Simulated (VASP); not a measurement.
# A single sheet of MnSb2S4: what the settings do to the work function, part 3 of 5

Aim: find which settings matter for a slab model of a single sheet of MnSb2S4, and what they cost.

VASP 6.6.1, plane waves and PAW; the level of theory is named at each step.

Still holding for the runs below: The cell holds one magnetic atom, so no antiferromagnetic order fits into it.

So far, highest filled level below the vacuum (eV): step 2 (the base run) 4.69; step 3 (another mesh, mesh points along a 2, k-mesh 2×2×1) 4.71.

### Step 7. Another vacuum, vacuum width 5

Level of this step: PBEsol, spin-polarised from a ferromagnetic start (one magnetic atom a cell); plane waves and PAW (S, Sb, Mn) (VASP).

Too little vacuum lets the faces of neighbouring images overlap, and too much only costs plane waves.

INCAR

```
SYSTEM = MnSb2S4
PREC = Normal
ENCUT = 350
EDIFF = 1E-06
NELM = 120
ISMEAR = 0
SIGMA = 0.05
LREAL = .FALSE.
ALGO = Normal
GGA = PS
NBANDS = 31
ISPIN = 2
MAGMOM = 0 0 0 0 0 0 4
LMAXMIX = 4
LORBIT = 11
LWAVE = .FALSE.
LCHARG = .FALSE.
KPAR = 4
IDIPOL = 3
LDIPOL = .TRUE.
DIPOL = 0.5 0.5 0.5
LVHAR = .TRUE.
LVACPOTAV = .TRUE.
```

POSCAR

```
MnSb2S4
1.0
    6.6217749490      0.0000000000      0.0000000000
    5.5144739990      3.6658532430      0.0000000000
    0.0000000000      0.0000000000      9.7322894972
S Sb Mn
4 2 1
Direct
    0.8304464640      0.8304464640      0.7431231366
    0.1213486480      0.1213486480      0.5575403046
    0.3870434910      0.3870434910      0.4424596954
    0.6779456760      0.6779456760      0.2568768634
    0.4615852900      0.4615852900      0.6811343285
    0.0468068500      0.0468068500      0.3188656715
    0.7541960700      0.7541960700      0.5000000000
```

KPOINTS

```
Automatic mesh
0
Gamma
7 7 1
0 0 0
```

PAW data sets: S, Sb and Mn (PBE family, release 64).

Launch:

```
$ mpirun -np 4 vasp_std
```

What it wrote:

```text
[... set-up lines as in an earlier step ...]
 entering main loop
       N       E                     dE             d eps       ncg     rms          rms(c)
DAV:   1     0.246514165583E+03    0.24651E+03   -0.11695E+04  1984   0.785E+02
DAV:   2    -0.505459528371E+01   -0.25157E+03   -0.23849E+03  2263   0.205E+02
DAV:   3    -0.386861108247E+02   -0.33632E+02   -0.32388E+02  2616   0.806E+01
DAV:   4    -0.404837424466E+02   -0.17976E+01   -0.17849E+01  2794   0.258E+01
DAV:   5    -0.405369218234E+02   -0.53179E-01   -0.53137E-01  2718   0.360E+00    0.168E+01
DAV:   6    -0.408201211528E+02   -0.28320E+00   -0.29810E+01  2900   0.538E+01    0.308E+01
DAV:   7    -0.380760369001E+02    0.27441E+01   -0.26590E+01  2914   0.655E+01    0.107E+01
DAV:   8    -0.383623888838E+02   -0.28635E+00   -0.14987E+00  3018   0.730E+00    0.523E+00
DAV:   9    -0.382749433282E+02    0.87446E-01   -0.30053E-01  3141   0.789E+00    0.237E+00
DAV:  10    -0.382862975187E+02   -0.11354E-01   -0.16310E-01  3129   0.545E+00    0.163E+00
DAV:  11    -0.382950009930E+02   -0.87035E-02   -0.27531E-02  3023   0.154E+00    0.982E-01
DAV:  12    -0.382937468759E+02    0.12541E-02   -0.11076E-02  2934   0.165E+00    0.517E-01
DAV:  13    -0.382902336079E+02    0.35133E-02   -0.55203E-03  3116   0.110E+00    0.230E-01
DAV:  14    -0.382903366032E+02   -0.10300E-03   -0.15307E-03  2998   0.504E-01    0.103E-01
DAV:  15    -0.382903897048E+02   -0.53102E-04   -0.36215E-04  3004   0.335E-01    0.400E-02
DAV:  16    -0.382905147496E+02   -0.12504E-03   -0.20068E-04  2781   0.154E-01    0.234E-02
DAV:  17    -0.382905542419E+02   -0.39492E-04   -0.52572E-05  2370   0.439E-02    0.249E-02
DAV:  18    -0.382905548209E+02   -0.57898E-06   -0.71801E-06  2695   0.302E-02
 -----------------------------------------------------------------------------
|                                                                             |
|           W    W    AA    RRRRR   N    N  II  N    N   GGGG   !!!           |
|           W    W   A  A   R    R  NN   N  II  NN   N  G    G  !!!           |
|           W    W  A    A  R    R  N N  N  II  N N  N  G       !!!           |
|           W WW W  AAAAAA  RRRRR   N  N N  II  N  N N  G  GGG   !            |
|           WW  WW  A    A  R   R   N   NN  II  N   NN  G    G                |
|           W    W  A    A  R    R  N    N  II  N    N   GGGG   !!!           |
|                                                                             |
|     The minimum charge density times volume of the cell along the axis      |
|     of the dipole correction is larger 1E-1, which could mean that your     |
|     workfunction is not accurate as there is no field free region in        |
|     your cell. Please consider either increasing the size of your cell      |
|     along the dipole correction (vacuum dimension) or perhaps               |
|     increasing the precision of your calculation.                           |
|                                                                             |
 -----------------------------------------------------------------------------

 [... a notice as in an earlier step ...]

   1 F= -.38290555E+02 E0= -.38290555E+02  d E =-.152998E-15  mag=     4.9994
 -----------------------------------------------------------------------------
|                                                                             |
|           W    W    AA    RRRRR   N    N  II  N    N   GGGG   !!!           |
|           W    W   A  A   R    R  NN   N  II  NN   N  G    G  !!!           |
|           W    W  A    A  R    R  N N  N  II  N N  N  G       !!!           |
|           W WW W  AAAAAA  RRRRR   N  N N  II  N  N N  G  GGG   !            |
|           WW  WW  A    A  R   R   N   NN  II  N   NN  G    G                |
|           W    W  A    A  R    R  N    N  II  N    N   GGGG   !!!           |
|                                                                             |
|     The minimum charge density times volume of the cell along the axis      |
|     of the dipole correction is larger 1E-1, which could mean that your     |
|     workfunction is not accurate as there is no field free region in        |
|     your cell. Please consider either increasing the size of your cell      |
|     along the dipole correction (vacuum dimension) or perhaps               |
|     increasing the precision of your calculation.                           |
|                                                                             |
 -----------------------------------------------------------------------------

 [... a notice as in an earlier step ...]
```

Wall time 43 s (4 MPI ranks of AMD EPYC 7R43, shared host); peak memory 1.1 GiB; 2.8 min of CPU time.

Parts of OUTCAR (step 7):

```text
   ENCUT  =  350.0 eV  25.72 Ry    5.07 a.u.  10.10 10.10 14.85*2*pi/ulx,y,z

   NELECT =      41.0000    total number of electrons

 E-fermi :   2.4962

 spin component 1
 k-point     1 :       0.0000    0.0000    0.0000
  band No.  band energies     occupation
    ...
     19       0.2459      1.00000
     20       0.6870      1.00000
     21       1.3070      1.00000
     22       1.4922      1.00000
     23       1.4928      1.00000
     24       3.2633      0.00000
     25       3.6492      0.00000
     26       3.7702      0.00000
     27       4.6183      0.00000
     28       5.1311      0.00000
    ...

 k-point     2 :       0.1429   -0.0000    0.0000
  band No.  band energies     occupation
    ...
     19       0.3102      1.00000
     20       0.9042      1.00000
     21       1.2074      1.00000
     22       1.6653      1.00000
     23       2.0105      1.00000
     24       3.5918      0.00000
     25       4.1875      0.00000
     26       4.2360      0.00000
     27       4.4225      0.00000
     28       4.8359      0.00000
    ...

  Total       -3.4922636     -3.3823313     -3.0351646     -0.0365398     -0.2361523     -0.7818104
  in kB      -23.6838927    -22.9383523    -20.5839313     -0.2478062     -1.6015414     -5.3020955
  external PRESSURE =     -22.4020588 kB  Pullay stress =       0.0000000 kB

 POSITION                                       TOTAL-FORCE (eV/Angst)
 -----------------------------------------------------------------------------------
     10.07851      3.04429      7.23229         0.218774      0.066083     -0.385298
      1.47272      0.44485      5.42614        -0.135511     -0.040932     -0.358514
      4.69726      1.41884      4.30615         0.135511      0.040932      0.358514
      8.22772      2.48525      2.50000        -0.218774     -0.066083      0.385298
      5.60191      1.69210      6.62900        -0.465871     -0.140720     -0.238989
      0.56806      0.17159      3.10329         0.465871      0.140720      0.238989
      9.15311      2.76477      4.86614         0.000000      0.000000      0.000000
 -----------------------------------------------------------------------------------
    total drift:                                0.000009      0.000003      0.000012

  FREE ENERGIE OF THE ION-ELECTRON SYSTEM (eV)
  ---------------------------------------------------
  free  energy   TOTEN  =       -38.2905548209 eV

  energy  without entropy=      -38.2905548209  energy(sigma->0) =      -38.29055482

 magnetization (x)
# of ion       s       p       d       tot
------------------------------------------
    1        0.004   0.027   0.000   0.032
    2        0.011   0.028   0.000   0.039
    3        0.011   0.028   0.000   0.039
    4        0.004   0.027   0.000   0.032
    5        0.002   0.033   0.003   0.037
    6        0.002   0.033   0.003   0.037
    7        0.034   0.028   4.171   4.234
--------------------------------------------------
tot          0.068   0.205   4.176   4.450

[... 4 parts as in an earlier step ...]

[... 18 further parts left out ...]
```

Numbers from this step:

* electronic cycles: 18
* free energy (TOTEN): -38.29 eV
* Fermi energy: 2.496 eV
* moment of the cell, from the last line of the log: 4.999 μB
* gap on the k-mesh: 0.7965 eV
* least direct gap on the k-mesh: 0.8162 eV

Force by atom:

```csv
atom,x (eV/Å),y (eV/Å),z (eV/Å),size
S1,0.219,0.066,-0.385,0.448
S2,-0.136,-0.041,-0.359,0.385
S3,0.136,0.041,0.359,0.385
S4,-0.219,-0.066,0.385,0.448
Sb5,-0.466,-0.141,-0.239,0.542
Sb6,0.466,0.141,0.239,0.542
Mn7,0.000,0.000,0.000,0.000
```

The program found no flat vacuum in this gap and printed no vacuum level, so no level below the vacuum can be given.

### Step 8. Another vacuum, vacuum width 8

INCAR is that of step 7.

POSCAR

```
MnSb2S4
1.0
    6.6217749490      0.0000000000      0.0000000000
    5.5144739990      3.6658532430      0.0000000000
    0.0000000000      0.0000000000     12.7322894972
S Sb Mn
4 2 1
Direct
    0.8304464640      0.8304464640      0.6858381204
    0.1213486480      0.1213486480      0.5439825770
    0.3870434910      0.3870434910      0.4560174230
    0.6779456760      0.6779456760      0.3141618796
    0.4615852900      0.4615852900      0.6384552027
    0.0468068500      0.0468068500      0.3615447973
    0.7541960700      0.7541960700      0.5000000000
```

KPOINTS is that of step 7.

Launch:

```
$ mpirun -np 4 vasp_std
```

What it wrote:

```text
[... set-up lines as in an earlier step ...]
 entering main loop
       N       E                     dE             d eps       ncg     rms          rms(c)
DAV:   1     0.256078548305E+03    0.25608E+03   -0.11357E+04  1984   0.757E+02
DAV:   2    -0.190872167505E+01   -0.25799E+03   -0.24378E+03  2405   0.200E+02
DAV:   3    -0.385229144912E+02   -0.36614E+02   -0.35595E+02  2585   0.797E+01
DAV:   4    -0.405006185252E+02   -0.19777E+01   -0.19589E+01  2840   0.273E+01
[...]
DAV:  23    -0.383003007296E+02   -0.32380E-05   -0.13119E-06  1932   0.998E-03    0.164E-03
DAV:  24    -0.383003017829E+02   -0.10533E-05   -0.57654E-07  1782   0.515E-03    0.893E-04
DAV:  25    -0.383003020293E+02   -0.24637E-06   -0.18626E-07  1570   0.306E-03
 [... a notice as in an earlier step ...]

   1 F= -.38300302E+02 E0= -.38300302E+02  d E =-.838787E-12  mag=     5.0000
```

Wall time 72 s (4 MPI ranks); peak memory 1.3 GiB.

Parts of OUTCAR (step 8):

```text
  Total       -3.4820689     -3.3572625     -3.0899631     -0.0414837     -0.2234874     -0.7398820
  in kB      -18.0506126    -17.4036317    -16.0179848     -0.2150465     -1.1585309     -3.8354563
  external PRESSURE =     -17.1574097 kB  Pullay stress =       0.0000000 kB

 POSITION                                       TOTAL-FORCE (eV/Angst)
 -----------------------------------------------------------------------------------
     10.07851      3.04429      8.73229         0.212107      0.064069     -0.394675
      1.47272      0.44485      6.92614        -0.134667     -0.040677     -0.346348
      4.69726      1.41884      5.80615         0.134667      0.040677      0.346348
      8.22772      2.48525      4.00000        -0.212107     -0.064069      0.394675
      5.60191      1.69210      8.12900        -0.451625     -0.136417     -0.219335
      0.56806      0.17159      4.60329         0.451625      0.136417      0.219335
      9.15311      2.76477      6.36614         0.000000     -0.000000     -0.000000
 -----------------------------------------------------------------------------------
    total drift:                                0.000020      0.000006      0.000016

  FREE ENERGIE OF THE ION-ELECTRON SYSTEM (eV)
  ---------------------------------------------------
  free  energy   TOTEN  =       -38.3003020293 eV

  energy  without entropy=      -38.3003020293  energy(sigma->0) =      -38.30030203

[... 2 parts as in an earlier step ...]

[... 2 further parts left out ...]
[key lines of the parts left out:]
E-fermi :   0.8236
```

Against the base run its depth below the vacuum changes by -0.01 eV and the energy by -0.1 meV an atom.

### Step 9. Another vacuum, vacuum width 24

INCAR is that of step 8.

POSCAR

```
MnSb2S4
1.0
    6.6217749490      0.0000000000      0.0000000000
    5.5144739990      3.6658532430      0.0000000000
    0.0000000000      0.0000000000     28.7322894972
S Sb Mn
4 2 1
Direct
    0.8304464640      0.8304464640      0.5823514168
    0.1213486480      0.1213486480      0.5194902290
    0.3870434910      0.3870434910      0.4805097710
    0.6779456760      0.6779456760      0.4176485832
    0.4615852900      0.4615852900      0.5613543770
    0.0468068500      0.0468068500      0.4386456230
    0.7541960700      0.7541960700      0.5000000000
```

KPOINTS is that of step 8.

Launch:

```
$ mpirun -np 4 vasp_std
```

What it wrote:

```text
[... set-up lines as in an earlier step ...]
 entering main loop
       N       E                     dE             d eps       ncg     rms          rms(c)
DAV:   1     0.287876777166E+03    0.28788E+03   -0.97898E+03  1984   0.669E+02
DAV:   2     0.151677915899E+02   -0.27271E+03   -0.25817E+03  2851   0.195E+02
DAV:   3    -0.368288821225E+02   -0.51997E+02   -0.50568E+02  2538   0.836E+01
DAV:   4    -0.404748593255E+02   -0.36460E+01   -0.35877E+01  3008   0.350E+01
[...]
DAV:  36    -0.382986723045E+02   -0.11997E-05   -0.33730E-08  1531   0.114E-03    0.450E-04
DAV:  37    -0.382986733220E+02   -0.10176E-05   -0.20498E-08  1624   0.101E-03    0.261E-04
DAV:  38    -0.382986741272E+02   -0.80513E-06   -0.17267E-08  1506   0.118E-03
 [... a notice as in an earlier step ...]

   1 F= -.38298674E+02 E0= -.38298674E+02  d E =-.758143E-14  mag=     5.0000
```

It took 4.4 min on 4 MPI ranks; peak memory 2.7 GiB; 18 min of CPU time.

OUTCAR, selected parts (step 9):

```text
  Total       -3.4765538     -3.3528883     -3.0928032     -0.0411045     -0.2227876     -0.7375652
  in kB       -7.9861931     -7.7021139     -7.1046575     -0.0944236     -0.5117783     -1.6943038
  external PRESSURE =      -7.5976549 kB  Pullay stress =       0.0000000 kB

 POSITION                                       TOTAL-FORCE (eV/Angst)
 -----------------------------------------------------------------------------------
     10.07851      3.04429     16.73229         0.211498      0.063885     -0.395730
      1.47272      0.44485     14.92614        -0.134538     -0.040638     -0.346659
      4.69726      1.41884     13.80615         0.134538      0.040638      0.346659
      8.22772      2.48525     12.00000        -0.211498     -0.063885      0.395730
      5.60191      1.69210     16.12900        -0.451744     -0.136453     -0.218499
      0.56806      0.17159     12.60329         0.451744      0.136453      0.218499
      9.15311      2.76477     14.36614         0.000000      0.000000     -0.000000
 -----------------------------------------------------------------------------------
    total drift:                                0.000013      0.000004      0.000006

  FREE ENERGIE OF THE ION-ELECTRON SYSTEM (eV)
  ---------------------------------------------------
  free  energy   TOTEN  =       -38.2986741272 eV

  energy  without entropy=      -38.2986741272  energy(sigma->0) =      -38.29867413

[... 2 parts as in an earlier step ...]

[... 2 further parts left out ...]
[key lines of the parts left out:]
E-fermi :  -2.0976
```

Against the base run its depth below the vacuum changes by +0.00 eV and the energy by +0.1 meV an atom.

### Step 10. The series together

Times are for 4 MPI ranks of AMD EPYC 7R43, shared host. Results by setting:

```csv
no.,vacuum width,electronic cycles,pressure (GPa),"moment of the cell, from the last line of the log (μB)",VBM (eV),CBM (eV),time,memory (GiB)
1,5,18,-2.240,4.999,2.224,3.020,43 s,1.1
2,8,25,-1.716,5,0.5942,1.385,72 s,1.3
3,24,38,-0.7598,5,-2.351,-1.562,4.4 min,2.7
```

### Step 11. A lower cutoff, ENCUT 210

A lower cutoff is cheaper, and the test is whether a potential difference survives it better than the total energy.

INCAR: that of step 9 with these lines changed.

```diff
@@ -2,3 +2,3 @@
 PREC = Normal
-ENCUT = 350
+ENCUT = 210
 EDIFF = 1E-06
```

POSCAR

```
MnSb2S4
1.0
    6.6217749490      0.0000000000      0.0000000000
    5.5144739990      3.6658532430      0.0000000000
    0.0000000000      0.0000000000     19.7322894801
S Sb Mn
4 2 1
Direct
    0.8304464640      0.8304464640      0.6199123270
    0.1213486480      0.1213486480      0.5283798240
    0.3870434910      0.3870434910      0.4716201760
    0.6779456760      0.6779456760      0.3800876730
    0.4615852900      0.4615852900      0.5893384280
    0.0468068500      0.0468068500      0.4106615720
    0.7541960700      0.7541960700      0.5000000000
```

KPOINTS is that of step 9.

Launch:

```
$ mpirun -np 4 vasp_std
```

What it wrote:

```text
[... set-up lines as in an earlier step ...]
 entering main loop
       N       E                     dE             d eps       ncg     rms          rms(c)
DAV:   1     0.198735269559E+03    0.19874E+03   -0.86399E+03  2048   0.476E+02
DAV:   2    -0.107756547459E+02   -0.20951E+03   -0.20260E+03  2784   0.164E+02
DAV:   3    -0.392755227805E+02   -0.28500E+02   -0.27825E+02  2418   0.625E+01
DAV:   4    -0.403110357262E+02   -0.10355E+01   -0.10296E+01  2615   0.147E+01
[...]
DAV:  28    -0.379153109707E+02   -0.44754E-05   -0.13817E-07  1926   0.111E-03    0.548E-04
DAV:  29    -0.379153125169E+02   -0.15462E-05   -0.56981E-08  1706   0.144E-03    0.298E-04
DAV:  30    -0.379153128831E+02   -0.36621E-06   -0.17433E-08  1566   0.520E-04
 [... a notice as in an earlier step ...]

   1 F= -.37915313E+02 E0= -.37915313E+02  d E =-.101785E-10  mag=     5.0000
```

It took 63 s on 4 MPI ranks; peak memory 1 GiB; 4.1 min of CPU time.

From OUTCAR (step 11):

```text
  Total      -11.2645373    -11.1376847    -10.9374693     -0.0421639     -0.2167016     -0.7174167
  in kB      -37.6787921    -37.2544822    -36.5847809     -0.1410341     -0.7248459     -2.3996898
  external PRESSURE =     -37.1726850 kB  Pullay stress =       0.0000000 kB

 POSITION                                       TOTAL-FORCE (eV/Angst)
 -----------------------------------------------------------------------------------
     10.07851      3.04429     12.23229         0.192632      0.058186     -0.346608
      1.47272      0.44485     10.42614        -0.166312     -0.050236     -0.286149
      4.69726      1.41884      9.30615         0.166312      0.050236      0.286149
      8.22772      2.48525      7.50000        -0.192632     -0.058186      0.346608
      5.60191      1.69210     11.62900        -0.425474     -0.128518     -0.201412
      0.56806      0.17159      8.10329         0.425474      0.128518      0.201412
      9.15311      2.76477      9.86614        -0.000000      0.000000      0.000000
 -----------------------------------------------------------------------------------
    total drift:                               -0.000377     -0.000114      0.000519

  FREE ENERGIE OF THE ION-ELECTRON SYSTEM (eV)
  ---------------------------------------------------
  free  energy   TOTEN  =       -37.9153128831 eV

  energy  without entropy=      -37.9153128831  energy(sigma->0) =      -37.91531288

 magnetization (x)
# of ion       s       p       d       tot
------------------------------------------
    1        0.004   0.030   0.000   0.035
    2        0.011   0.032   0.000   0.044
    3        0.011   0.032   0.000   0.044
    4        0.004   0.030   0.000   0.035
    5        0.002   0.034   0.003   0.039
    6        0.002   0.034   0.003   0.039
    7        0.034   0.027   4.246   4.307
--------------------------------------------------
tot          0.069   0.221   4.251   4.541

[... 1 part as in an earlier step ...]

[... 2 further parts left out ...]
[key lines of the parts left out:]
E-fermi :  -1.0907
```

This step gave:

| Property | Result |
| --- | --- |
| electronic cycles | 30 |
| free energy (TOTEN) | -37.92 eV |
| Fermi energy | -1.091 eV |
| dipole moment | 0, 0, 9.00e-6 e·Å |
| vacuum levels | 3.393, 3.393 eV |
| ionisation potentials of the upper and lower face | 4.699, 4.699 eV |
| highest filled level below the vacuum | 4.699 eV |
| gap on the k-mesh | 0.7934 eV |
| least direct gap on the k-mesh | 0.8283 eV |

Spin moment in the PAW sphere by atom:

```csv
atom,spin moment in the PAW sphere (μB)
S1,0.04
S2,0.04
S3,0.04
S4,0.04
Sb5,0.04
Sb6,0.04
Mn7,4.31
```

Against the base run its depth below the vacuum changes by +0.01 eV and the energy by +54.9 meV an atom.

(Part 3 of 5 ends here.)

[Lines on the potential files, build, host, timing and source positions are cut from VASP's logs without a mark.]

[Logs are printed without paths, hosts, clocks, repeated set-up lines and the standing remarks that a program may print on its own settings, such as how far it seeks lower states.]

[Hosts, paths, dates, database ids (printed as entryN), source tags and the programs' standing remarks are cut or masked in the printed files.]

[Runs that stopped without an error message from VASP are left out.]

[In band tables of VASP the shares of atoms and orbitals are scaled to a sum of 1 inside the atoms' spheres.]
